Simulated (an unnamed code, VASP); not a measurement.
# TaN: VASP beside the unnamed code, part 2 of 2

Aim: how closely do two programs agree when they are given the same cell, functional and k mesh?  The structure shown is frame 210 of VASP's trajectory.

VASP 6.6.1 and the unnamed code.

So far: The structure; VASP: dynamics, PBE with D3(BJ).

## Step 3: unnamed code: single point, PBE with D3(BJ)

Level of this step: the unnamed code beside VASP: Kohn-Sham DFT, plane waves, PBE with D3(BJ) (unnamed code).

The unnamed code runs on its default PAW (the set named soft_2) files.

The same cell, functional, mesh and smearing now go to the unnamed code, which takes its cutoff from its data sets.

File input.yaml:

```yaml
crystal:
  lattice:
    - [-2.609992, 4.520638, 2.908564]
    - [5.219984, 0.0, 2.908564]
    - [5.219984, 9.041277, 0.0]
  atoms:
    - { symbol: Ta, position: [0.0735148966, 0.4267378054, 0.1178114292] }
    - { symbol: Ta, position: [0.0645884822, 0.4056088386, 0.6382651315] }
    - { symbol: Ta, position: [0.5916702323, 0.8874081033, 0.3992503564] }
    - { symbol: Ta, position: [0.572628531, 0.9295416121, 0.8747131299] }
    - { symbol: Ta, position: [0.3978569402, 0.0687887997, 0.1463470036] }
    - { symbol: Ta, position: [0.4221617886, 0.0797848765, 0.6158607215] }
    - { symbol: Ta, position: [0.9160255726, 0.5744298549, 0.3646363216] }
    - { symbol: Ta, position: [0.9201419466, 0.6047865061, 0.8613032596] }
    - { symbol: Ta, position: [0.0153379498, 0.0097236923, 0.9937807105] }
    - { symbol: Ta, position: [0.0214895867, 0.0140999345, 0.4876009614] }
    - { symbol: Ta, position: [0.5100733856, 0.5180497708, 0.2390685376] }
    - { symbol: Ta, position: [0.4950155041, 0.4737030801, 0.7644768656] }
    - { symbol: "N", position: [0.185400562, 0.8169662417, 0.0941411456] }
    - { symbol: "N", position: [0.20083138, 0.8167711208, 0.5847261434] }
    - { symbol: "N", position: [0.6698427854, 0.3095267591, 0.3494345157] }
    - { symbol: "N", position: [0.6993039263, 0.325744173, 0.8442568563] }
    - { symbol: "N", position: [0.0143752205, 0.0210644329, 0.2979111062] }
    - { symbol: "N", position: [0.0063998631, 0.0017281169, 0.8056641264] }
    - { symbol: "N", position: [0.4866616352, 0.4793879343, 0.5740426843] }
    - { symbol: "N", position: [0.485688904, 0.5420574341, 0.0467821398] }
    - { symbol: "N", position: [0.8106621484, 0.2286421268, 0.0888820116] }
    - { symbol: "N", position: [0.8050731135, 0.1628058811, 0.5931972763] }
    - { symbol: "N", position: [0.3042402366, 0.6736990489, 0.3594193636] }
    - { symbol: "N", position: [0.3250061417, 0.7164304573, 0.8212892809] }
hamiltonian:
  xc: pbe
  pseudopotentials: { kind: paw }
  dispersion: d3bj
kpoints:
  mp_grid: { grid: [2, 2, 2] }
scf:
  occupations: { method: fermi_dirac, width: 0.1034 }
  n_extra_bands: 10
output:
  forces: true
  stress: true
  eigenvalues: true
  write_density: true
  write_potential: true
  elf: true
  volumetric_format: npy
```

The run is started by

```bash
> dft run input.yaml --threads 4 --pin off --max-ram 18432MiB --backend cpu --events-out ev --progress --plain --runs-dir out
```

Numbers of over 12 decimals in the logs are rounded to 6 here.

Log:

```text
scf.n_extra_bands = 10 over 108 filled bands (N_el = 216.0): the run solves 118 bands
Engine: dft, aarch64-unknown-linux-gnu
Pseudopotentials: kind: paw
Pseudopotential: Ta, paw, valence charge 13, recommended cutoff 420 eV (normal), Ta.paw
Pseudopotential: N, paw, valence charge 5, recommended cutoff 420 eV (normal), N.paw
Functional definition: PBE
  parameter kappa = 0.804
  parameter beta = 0.066725
  exchange = pbe_x(kappa = kappa, mu = beta*pi^2/3)
  correlation = pbe_c(beta = beta)
Crystal: 24 atoms, lattice volume = 274.541 Å³
Basis set: ecut = 420 eV, 5321 PW (Γ), exchange–correlation on 80×80×144 points (8 copies of the dense FFT grid, shifted against one another)
Bands: 118, of which v1, the nominal top of the filled ones, is band 108 counted from 1 (107 counted from 0)
Symmetry: 1 space group operations
Space group: P1 (ITA 1), of the structure as read, at distance tolerance 6.5e-5 Å
k-points: 8
Non-local potential: Ta, projectors of the file, l = 0: 3, l = 1: 2, l = 2: 2, l = 3: 1
Non-local potential: N, projectors of the file, l = 0: 2, l = 1: 2, l = 2: 1
PAW form: soft (Blöchl's): semilocal exchange-correlation on the pseudo side does not see the compensation charge
PAW one-centre angular grid: Ta, 590 points (default); XC on 64 Gauss nodes
PAW one-centre angular grid: N, 110 points (default); XC on 64 Gauss nodes
Initial density: superposition of atomic densities (neutral atoms: chi_scale 0, normalization atom), corrected by the library's trained network
Initial wavefunctions: pseudopotential atomic-orbital guess
Functional: x = pbe(κ = 0.804, μ = 0.219515), c = pbe(β = 0.066725)
SCF iter   1: F=—  HF=-123829.439021 eV  |F-HF|=—  |Δ(HF+E_count)|=         —  Δρ=9.56e-3  dr2=2.85e-1  ethr=1.77e-3  ⟨swp⟩=6.6  Hψ=3786  notcnv=0
preconditioner: auto → Kerker (q_TF=auto, 2.621 Å⁻¹)  [metal: Δε(μ)=0.303 eV  Ē_g=8.564 eV  σ=0.103 eV  W_gap=0.47  n_scr=86 (ndim 8)  ℏωp=24.5 eV  f_vac=0.000  D(μ)=3.66/eV (n_scr^D=16)]
SCF iter   2: F=—  HF=-123829.413621 eV  |F-HF|=—  |Δ(HF+E_count)|=   2.54e-2  Δρ=5.22e-3  dr2=7.77e-2  ethr=1.32e-4  ⟨swp⟩=1.4  Hψ=1283  notcnv=0
SCF iter   3: F=—  HF=-123829.410089 eV  |F-HF|=—  |Δ(HF+E_count)|=   3.53e-3  Δρ=1.77e-3  dr2=1.09e-2  ethr=3.60e-5  ⟨swp⟩=2.4  Hψ=1324  notcnv=0
SCF iter   4: F=—  HF=-123829.408591 eV  |F-HF|=—  |Δ(HF+E_count)|=   1.50e-3  Δρ=4.75e-4  dr2=8.80e-4  ethr=5.07e-6  ⟨swp⟩=2.0  Hψ=1396  notcnv=0
SCF iter   5: F=—  HF=-123829.408494 eV  |F-HF|=—  |Δ(HF+E_count)|=   9.70e-5  Δρ=1.40e-4  dr2=8.54e-5  ethr=4.07e-7  ⟨swp⟩=2.0  Hψ=1331  notcnv=0
SCF iter   6: F=—  HF=-123829.408459 eV  |F-HF|=—  |Δ(HF+E_count)|=   3.53e-5  Δρ=3.94e-5  dr2=8.33e-6  ethr=3.95e-8  ⟨swp⟩=2.5  Hψ=1577  notcnv=0
SCF iter   7: F=—  HF=-123829.408458 eV  |F-HF|=—  |Δ(HF+E_count)|=   6.77e-7  Δρ=2.16e-5  dr2=1.92e-6  ethr=3.86e-9  ⟨swp⟩=2.0  Hψ=1424  notcnv=0
SCF iter   8: F=—  HF=-123829.408458 eV  |F-HF|=—  |Δ(HF+E_count)|=   3.09e-7  Δρ=5.82e-6  dr2=1.44e-7  ethr=8.90e-10  ⟨swp⟩=2.0  Hψ=1424  notcnv=0
SCF iter   9: F=-123829.408458 eV  HF=-123829.408458 eV  |F-HF|=6.16e-9  |Δ(HF+E_count)|=   1.20e-8  Δρ=1.66e-6  dr2=1.04e-8  ethr=4.63e-11  ⟨swp⟩=11.9  Hψ=6578  notcnv=0
SCF 1 converged in 9 iterations: F = -123829.408458 eV  dr2 = 1.04e-8
  greatest PAW one-centre occupation: 1.000 electrons in one spin orbital (limit 2), on the Ta atom at site 9 (counted from 0), in its partial waves of l = 0
SCF converged after 9 iterations
Free energy (F): -123829.408458 eV
Harris-Foulkes:  -123829.408458 eV  (|F-HF|=6.16e-9)
Internal energy: -123829.277262 eV  (E = F + TS)
E sigma→0 (E₀):  -123829.342860 eV
Entropy (-TS):   -0.131196 eV (-5.466 meV/atom)
Fermi energy:    19.412833 eV
--- Per-component energies (eV) ---
  E_band       = -905.638914
  E_kinetic    = 6003.935002
  E_local      = -8302.442545  (includes V_loc(G=0)·N_el)
  E_nonlocal   = 727.073955
  E_hartree    = 2824.318322
  E_xc         = -3357.836819
  E_vxc        = -3386.063130  (∫ρ·V_xc dr)
  E_paw        = -102295.048687  (= ΣΔE_a)
  E_vpaw       = -1596.781944  (= ΣTr[D̂ρ^β])
  E_aug_tail   = 0.002981  (compensation charges beyond the density's cutoff)
  E_ewald      = -19418.764908
  E_disp       = -10.514563  (pairwise vdW)
  E_smearing   = -0.131196  (= −TS)
  E_closure    = 0.000000  (closes the sum)
  Σ components = -123829.408458   (vs F -123829.408458, Δ=0.00e0)
--- Forces (eV/Å), atoms counted from 1 ---
  atom   1  Ta     0.36463052     0.31820990     0.76010185
  atom   2  Ta    -2.00545903    -1.09754575     1.86807516
  atom   3  Ta    -0.06771091    -4.13728651     1.21215298
  atom   4  Ta    -1.01408325    -0.24795184     0.65505199
  atom   5  Ta    -1.26389168    -0.65605057     3.50950195
  atom   6  Ta     2.12953543     0.61586096     0.07842517
  atom   7  Ta     1.58458801     2.46484518     0.02193042
  atom   8  Ta     0.74097563     1.49797790    -1.25957719
  atom   9  Ta     3.09413184    -1.61540792    -1.04601612
  atom  10  Ta    -0.92970850    -0.28462534    -0.84001609
  atom  11  Ta     0.71507100    -0.75158537    -0.74833235
  atom  12  Ta     2.13426705    -3.52872710     1.51087300
  atom  13  N     -1.33484040     2.20802837    -0.05772476
  atom  14  N     -0.34773193     2.02894030    -0.87185008
  atom  15  N     -2.49734132     1.26081334     0.96630495
  atom  16  N     -1.65644821     2.86773260    -1.52937421
  atom  17  N     -0.41394836    -0.88502225    -1.61066073
  atom  18  N      0.11320918    -1.44935620    -0.10866321
  atom  19  N     -1.21106970    -1.01744132     0.44694062
  atom  20  N     -2.82691513     1.06999175    -0.99007829
  atom  21  N     -1.43372691    -0.10496848    -1.85520113
  atom  22  N      3.92230506     0.31191149     1.24871380
  atom  23  N      1.23678367    -0.78621803     0.46304237
  atom  24  N      0.96740404     1.91787473    -1.82362432
  max |Σ_I F_I| component: 2.61e-5 eV/Å
--- Stress (GPa, compression-positive) ---
        3.130306      -1.828422      -0.548875
       -1.828422       5.085071      -0.669584
       -0.548875      -0.669584       3.352000
  P = ⅓ Tr σ = 3.8558 GPa (38.558 kbar)
--- Band table (eV; the first three rows and the last of 8) ---
  k-point 0: bands = [... 104 lower, 18.0513, 18.2195, 18.5369, 18.7036, 18.8565, 19.7898, 19.8232, 20.1719, ... 6 higher]
  k-point 1: bands = [... 104 lower, 17.8549, 17.9540, 18.1035, 18.2543, 19.4218, 19.4874, 20.2110, 20.3055, ... 6 higher]
  k-point 2: bands = [... 104 lower, 17.8668, 18.2901, 18.5231, 18.7066, 19.5040, 19.5665, 19.8688, 20.2794, ... 6 higher]
  k-point 7: bands = [... 104 lower, 17.5601, 17.6896, 19.4653, 19.6676, 20.1834, 20.3480, 20.4659, 20.6482, ... 6 higher]
```

It took 8.2 s on 4 threads of Arm Neoverse V1, shared host; peak memory 1 GiB.

The run ends at a pressure of 3.86 GPa, with forces up to 4.4 eV/Å.

## Step 4: Comparison

Known differences besides the PAW data sets themselves: the data sets hold 216 valence electrons in the unnamed code (default PAW (the set named soft_2) files) and 120 in VASP; the cutoff is 420 eV in the unnamed code and 340 eV in VASP (PREC = Normal, projectors in real space); VASP leaves aspherical gradient terms in its spheres out (LASPH is not set), the unnamed code keeps them. Total energies have different zeros and are not compared.

Forces on 10 of the 24 atoms, picked by the larger force of the two programs (eV/Å; atoms numbered as in POSCAR):

```csv
atom,"unnamed code x, y, z","VASP x, y, z"
Ta2,"-2.005, -1.098, 1.868","-2.001, -1.092, 1.869"
Ta3,"-0.068, -4.137, 1.212","-0.056, -4.136, 1.243"
Ta5,"-1.264, -0.656, 3.510","-1.318, -0.646, 3.515"
Ta7,"1.585, 2.465, 0.022","1.608, 2.467, 0.040"
Ta9,"3.094, -1.615, -1.046","3.243, -1.713, -0.973"
Ta12,"2.134, -3.529, 1.511","2.235, -3.649, 1.383"
N15,"-2.497, 1.261, 0.966","-2.600, 1.325, 0.989"
N16,"-1.656, 2.868, -1.529","-1.770, 3.079, -1.573"
N20,"-2.827, 1.070, -0.990","-2.914, 1.065, -1.051"
N22,"3.922, 0.312, 1.249","4.147, 0.331, 1.244"
```

The forces differ by 72 meV/Å r.m.s., which is 4.4 % of the r.m.s. force of 1.64 eV/Å (both taken over all components).

## Step 5: Looking for the cause

The difference is large enough to ask for its cause, so further runs change the set-up of one program at a time, as the table lists.

```csv
run,r.m.s. force difference (% of the r.m.s. force)
as above,4.4
The unnamed code's larger PAW set (cutoff 900 eV),5.1
norm-conserving potentials (cutoff 1240 eV),4.6
```

Wall times of the further runs, in the table's order: the unnamed code 55 s and the unnamed code 55 s, on 4 threads of Arm Neoverse V1, shared host.

## Step 6: Results

```
r.m.s. force difference (single point, PBE with D3(BJ)) : 4.4 % of the r.m.s. force
```

What this shows: The r.m.s. force difference is 4.4 % of the r.m.s. force (single point, PBE with D3(BJ)), beyond the 3 % picked in this series as the mark of a large difference. For single point, PBE with D3(BJ): no further run halves the r.m.s. force difference; only the unnamed code's side was varied, and the unnamed code's runs with other potentials lie closer to each other than to VASP, which for this quantity points to VASP's side; this was not tested here. How closely two codes agree says nothing of how well the functional describes the real material.

[Lines on the potential files, build, host, timing and source positions are cut from VASP's logs without a mark.]

[Logs are printed without paths, hosts, clocks, repeated set-up lines and the standing remarks that a program may print on its own settings, such as how far it seeks lower states.]

[Hosts, paths, dates, database ids (printed as entryN), source tags and the programs' standing remarks are cut or masked in the printed files.]
